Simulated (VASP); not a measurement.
**GW on BP**

How does the gap of BP change from the starting functional to GW? The cell is of the zinc-blende type, one of the forms listed for this formula. The start is a cell from a database of measured crystal structures.

Method: PBE; plane waves and PAW (P_GW, B_GW), in the first sound run; inputs show where later runs differ, in VASP 6.6.1.

This is a report of a sequence of runs, with most program output left out.

### 1. The structure

Symmetry: F-43m, No. 216, cubic system. The conventional cell has a = 4.538 Å, b = 4.538 Å, c = 4.538 Å, α = 90.00°, β = 90.00°, γ = 90.00°. P has 4 B at 1.97 Å nearest. B has 4 P at 1.97 Å nearest. Farther neighbours are not listed.

Coordinates:

```cif
data_structure
_symmetry_space_group_name_H-M 'P 1'
_symmetry_Int_Tables_number 1
_cell_length_a 3.2089
_cell_length_b 3.2089
_cell_length_c 3.2089
_cell_angle_alpha 60.000
_cell_angle_beta 60.000
_cell_angle_gamma 60.000
_cell_volume 23.36
loop_
_atom_site_label
_atom_site_type_symbol
_atom_site_fract_x
_atom_site_fract_y
_atom_site_fract_z
_atom_site_occupancy
P1 P 0.75000 0.75000 0.75000 1
B2 B 0.00000 0.00000 0.00000 1
```

### 2. Ground state

The orbitals come from a self-consistent PBE run with a tight EDIFF and a narrow smearing. KPOINTS_OPT adds the bands along a path, which shows whether the mesh holds the band edges.

Input file INCAR:

```
SYSTEM = BP
PREC = Accurate
ENCUT = 340
EDIFF = 1E-08
NELM = 100
ISMEAR = 0
SIGMA = 0.01
LREAL = .FALSE.
ALGO = Normal
GGA = PE
NBANDS = 10
LORBIT = 11
LWAVE = .TRUE.
LCHARG = .FALSE.
KPAR = 4
```

Input file POSCAR:

```
BP
1.0
    0.0000000000      2.2690000000      2.2690000000
    2.2690000000      0.0000000000      2.2690000000
    2.2690000000      2.2690000000      0.0000000000
P B
1 1
Direct
    0.7500000000      0.7500000000      0.7500000000
    0.0000000000      0.0000000000      0.0000000000
```

Input file KPOINTS:

```
Automatic mesh
0
Gamma
6 6 6
0 0 0
```

Input file KPOINTS_OPT:

```
Line mode
12
Line-mode
Reciprocal
  0.00000000   0.00000000   0.00000000 GAMMA
  0.50000000   0.00000000   0.50000000 X

  0.50000000   0.00000000   0.50000000 X
  0.50000000   0.25000000   0.75000000 W

  0.50000000   0.25000000   0.75000000 W
  0.37500000   0.37500000   0.75000000 K

  0.37500000   0.37500000   0.75000000 K
  0.00000000   0.00000000   0.00000000 GAMMA

  0.00000000   0.00000000   0.00000000 GAMMA
  0.50000000   0.50000000   0.50000000 L

  0.50000000   0.50000000   0.50000000 L
  0.62500000   0.25000000   0.62500000 U

  0.62500000   0.25000000   0.62500000 U
  0.50000000   0.25000000   0.75000000 W

  0.50000000   0.25000000   0.75000000 W
  0.50000000   0.50000000   0.50000000 L

  0.50000000   0.50000000   0.50000000 L
  0.37500000   0.37500000   0.75000000 K

  0.62500000   0.25000000   0.62500000 U
  0.50000000   0.00000000   0.50000000 X
```

The projector-augmented-wave data sets are P_GW and B_GW (PBE family, release 64).

Run with:

```bash
mpirun -np 4 vasp_std
```

Run time: 2 s. Hardware: 4 MPI ranks of Intel Xeon 6975P-C (Granite Rapids), shared host; peak memory 0.46 GiB; 6.6 s of CPU time.

Numbers from this step:

```
free energy (TOTEN)               : -12.89 eV
Fermi energy                      : 7.211 eV
pressure                          : 0.6302 GPa
least gap on mesh and path        : 1.235 eV
least direct gap on mesh and path : 3.401 eV
```

The highest empty bands on the path are converged less tightly, to about 0.1 eV. Electronic bands along the path, in eV, zero at the valence-band top; v1 is the highest filled band, c1 the lowest empty one:

```csv
point,v3,v2,v1,c1,c2,c3,c4
Γ,0.00,0.00,0.00,3.40,3.40,3.40,7.37
0.45 of the way,-3.19,-2.48,-2.48,1.97,5.47,7.20,7.20
X,-8.59,-4.11,-4.11,1.33,1.66,12.08,12.08
0.45 of the way,-8.40,-4.82,-4.76,2.65,3.10,10.50,11.27
W,-8.06,-5.67,-5.47,5.33,6.76,7.24,7.44
0.55 of the way,-8.12,-6.09,-4.29,3.32,6.08,8.64,9.46
K,-8.17,-6.22,-3.50,2.14,6.00,9.71,10.60
0.55 of the way,-4.42,-3.45,-0.88,4.63,4.79,5.81,8.30
Γ,0.00,0.00,0.00,3.40,3.40,3.40,7.37
0.45 of the way,-4.30,-1.00,-1.00,4.02,4.67,4.67,9.39
L,-9.04,-1.76,-1.76,3.77,4.71,4.71,10.14
0.45 of the way,-8.66,-3.88,-2.44,3.41,6.28,6.38,9.97
U,-8.17,-6.22,-3.50,2.14,6.00,9.71,10.60
0.45 of the way,-8.12,-6.09,-4.29,3.32,6.08,8.64,9.46
W,-8.06,-5.67,-5.47,5.33,6.76,7.24,7.44
0.45 of the way,-8.36,-4.82,-3.34,4.25,5.32,8.75,9.57
L,-9.04,-1.76,-1.76,3.77,4.71,4.71,10.14
0.55 of the way,-8.51,-4.51,-2.66,3.15,6.86,7.09,9.41
K,-8.17,-6.22,-3.50,2.14,6.00,9.71,10.60
jump to U,-8.17,-6.22,-3.50,2.14,6.00,9.71,10.60
0.55 of the way,-8.49,-4.93,-3.98,1.60,2.77,11.46,11.71
X,-8.59,-4.11,-4.11,1.33,1.66,12.08,12.08
```

Of the projections kept (P, B), the largest for each band there; the rest of the weight can lie on other orbitals:

```csv
point,v3,v2,v1,c1,c2,c3,c4
Γ,P 0.54,P 0.54,P 0.54,P 0.74,P 0.74,P 0.74,B 0.52
X,B 0.56,P 0.59,P 0.59,P 0.57,P 0.75,P 0.54,P 0.54
W,B 0.60,P 0.67,P 0.56,B 0.58,P 1.00,B 0.55,P 0.70
K,B 0.57,P 0.62,P 0.59,P 0.64,P 0.61,P 0.59,P 0.62
Γ,P 0.54,P 0.54,P 0.54,P 0.74,P 0.74,P 0.74,B 0.52
L,P 0.53,P 0.58,P 0.58,P 0.60,P 0.72,P 0.72,B 0.73
```

The cell has a gap of 1.23 eV on mesh and path.

### 3. Empty bands

The next step needs empty bands that the ground-state run didn't converge, so the Hamiltonian is diagonalised exactly for NBANDS bands, in a single step. LOPTICS writes the k-derivatives of the orbitals (WAVEDER), which give the long-wavelength limit of the screening.

Input file INCAR:

```
SYSTEM = BP
PREC = Accurate
ENCUT = 340
ISMEAR = 0
SIGMA = 0.01
LREAL = .FALSE.
GGA = PE
NBANDS = 132
ALGO = Exact
NELM = 1
LWAVE = .TRUE.
LCHARG = .FALSE.
LOPTICS = .TRUE.
NEDOS = 1000
CSHIFT = 0.1
```

POSCAR is that of step 2.

KPOINTS is that of step 2.

Run with:

```bash
mpirun -np 4 vasp_std
```

The job ended after 1.4 s (4 MPI ranks; peak memory 0.44 GiB).

The gap is read on the k-mesh alone, so it is an upper bound where the band edges lie off the mesh.

A gap read on the k-mesh alone can miss the band edges.

Numbers from this step:

```
gap on the k-mesh              : 1.332 eV
least direct gap on the k-mesh : 3.401 eV
```

WAVECAR now holds 132 bands for 8 electrons. Its independent-particle dielectric tensor has xx, yy, zz = 10.7, 10.7, 10.7 on this mesh, which isn't tested for convergence in mesh or bands and lacks local fields.

### 4. evGW0

This step: evGW0 on PBE; plane waves and PAW (P_GW, B_GW) (VASP 6.6.1).

The lowest NBANDSGW levels in G are updated for four passes while W stays fixed, so the result depends less on the starting levels.

Input file INCAR:

```
SYSTEM = BP
PREC = Accurate
ENCUT = 340
ISMEAR = 0
SIGMA = 0.01
LREAL = .FALSE.
GGA = PE
NBANDS = 132
ALGO = EVGW0
NELMGW = 4
ENCUTGW = 180
NOMEGA = 48
PRECFOCK = Fast
NBANDSGW = 12
LWAVE = .FALSE.
LCHARG = .FALSE.
```

POSCAR is that of step 3.

KPOINTS is that of step 3.

Run with:

```bash
mpirun -np 4 vasp_std
```

Elapsed: 1.8 min, on 4 MPI ranks; peak memory 0.81 GiB.

This step gave:

```yaml
quasiparticle_gap_on_the_mesh: 2.128 eV
smallest_direct_quasiparticle_gap_on_the_mesh: 4.459 eV
gap_of_the_starting_orbitals_on_the_mesh: 1.332 eV
```

QP gap by iteration, by row:

```csv
iteration,gap (eV),direct gap (eV)
1,2.021,4.327
2,2.112,4.441
3,2.126,4.457
4,2.128,4.459
```

GW takes the gap from 1.332 to 2.128 eV. The mesh misses a band edge: at the starting level the path gave a gap 0.10 eV smaller. The value holds for 132 bands, ENCUTGW = 180 eV and this mesh, and isn't shown to be converged in them.

### 5. G0W0, one more run

This step: G0W0 on PBE; plane waves and PAW (P_GW, B_GW) (VASP 6.6.1).

This run repeats the step with a slip in the input.

INCAR: that of step 4 with these lines changed.

```diff
@@ -7,5 +7,5 @@
 GGA = PE
-NBANDS = 132
+NBANDS = 200
 ALGO = EVGW0
-NELMGW = 4
+NELMGW = 1
 ENCUTGW = 180
```

POSCAR is that of step 4.

KPOINTS is that of step 4.

Run with:

```bash
mpirun -np 4 vasp_std
```

Elapsed: 40 s, on 4 MPI ranks; peak memory 0.96 GiB.

Convergence was reached, but on settings outside the sound range, so the numbers are no properties of the crystal.

The fault in the input: band count unlike the orbitals file (NBANDS = 200). 

### 6. Summary of results

- evGW0 on PBE, 132 bands, ENCUTGW 180 eV, NOMEGA 48, mesh 6×6×6: 1.332 → 2.128 eV

What this shows: evGW0 gives a quasiparticle gap of 2.128 eV on the mesh, 0.80 eV over the PBE gap on the same mesh. On mesh and path the starting valence top lies at Γ and the conduction bottom at (0.409, 0, 0.409), so the starting gap is indirect. The GW mesh misses an edge: at the starting level the gap along the path is 0.10 eV smaller, and with that offset the quasiparticle gap would be about 2.03 eV. In evGW0 the first pass, which is the one-shot result, gives 2.021 eV and pass 4 gives 2.128 eV; the last pass changed the gap by +2 meV, so the loop is converged. Bands, response cutoff and mesh weren't tested for convergence. Not tabulated here, as repeats of values shown or as unfit to read for their mesh, reference level or band range: eps2 curves (empty bands); eps1 curves and static values (empty bands). The run with band count unlike the orbitals file isn't used: NBANDS no longer fits the files of the step before, so WAVEDER isn't read and the long-wavelength screening is lost. It gave 3.857 eV for the quasiparticle gap on the mesh, against 2.128 eV in the first run without the slip.

[Lines on the potential files, build, host, timing and source positions are cut from VASP's logs without a mark.]

[Logs are printed without paths, hosts, clocks, repeated set-up lines and the standing remarks that a program may print on its own settings, such as how far it seeks lower states.]

[Hosts, paths, dates, database ids (printed as entryN), source tags and the programs' standing remarks are cut or masked in the printed files.]

[Pressures printed for these runs are not shown converged in the cutoff: they can be off by several GPa and have the wrong sign.]

[In band tables of VASP the shares of atoms and orbitals are scaled to a sum of 1 inside the atoms' spheres.]
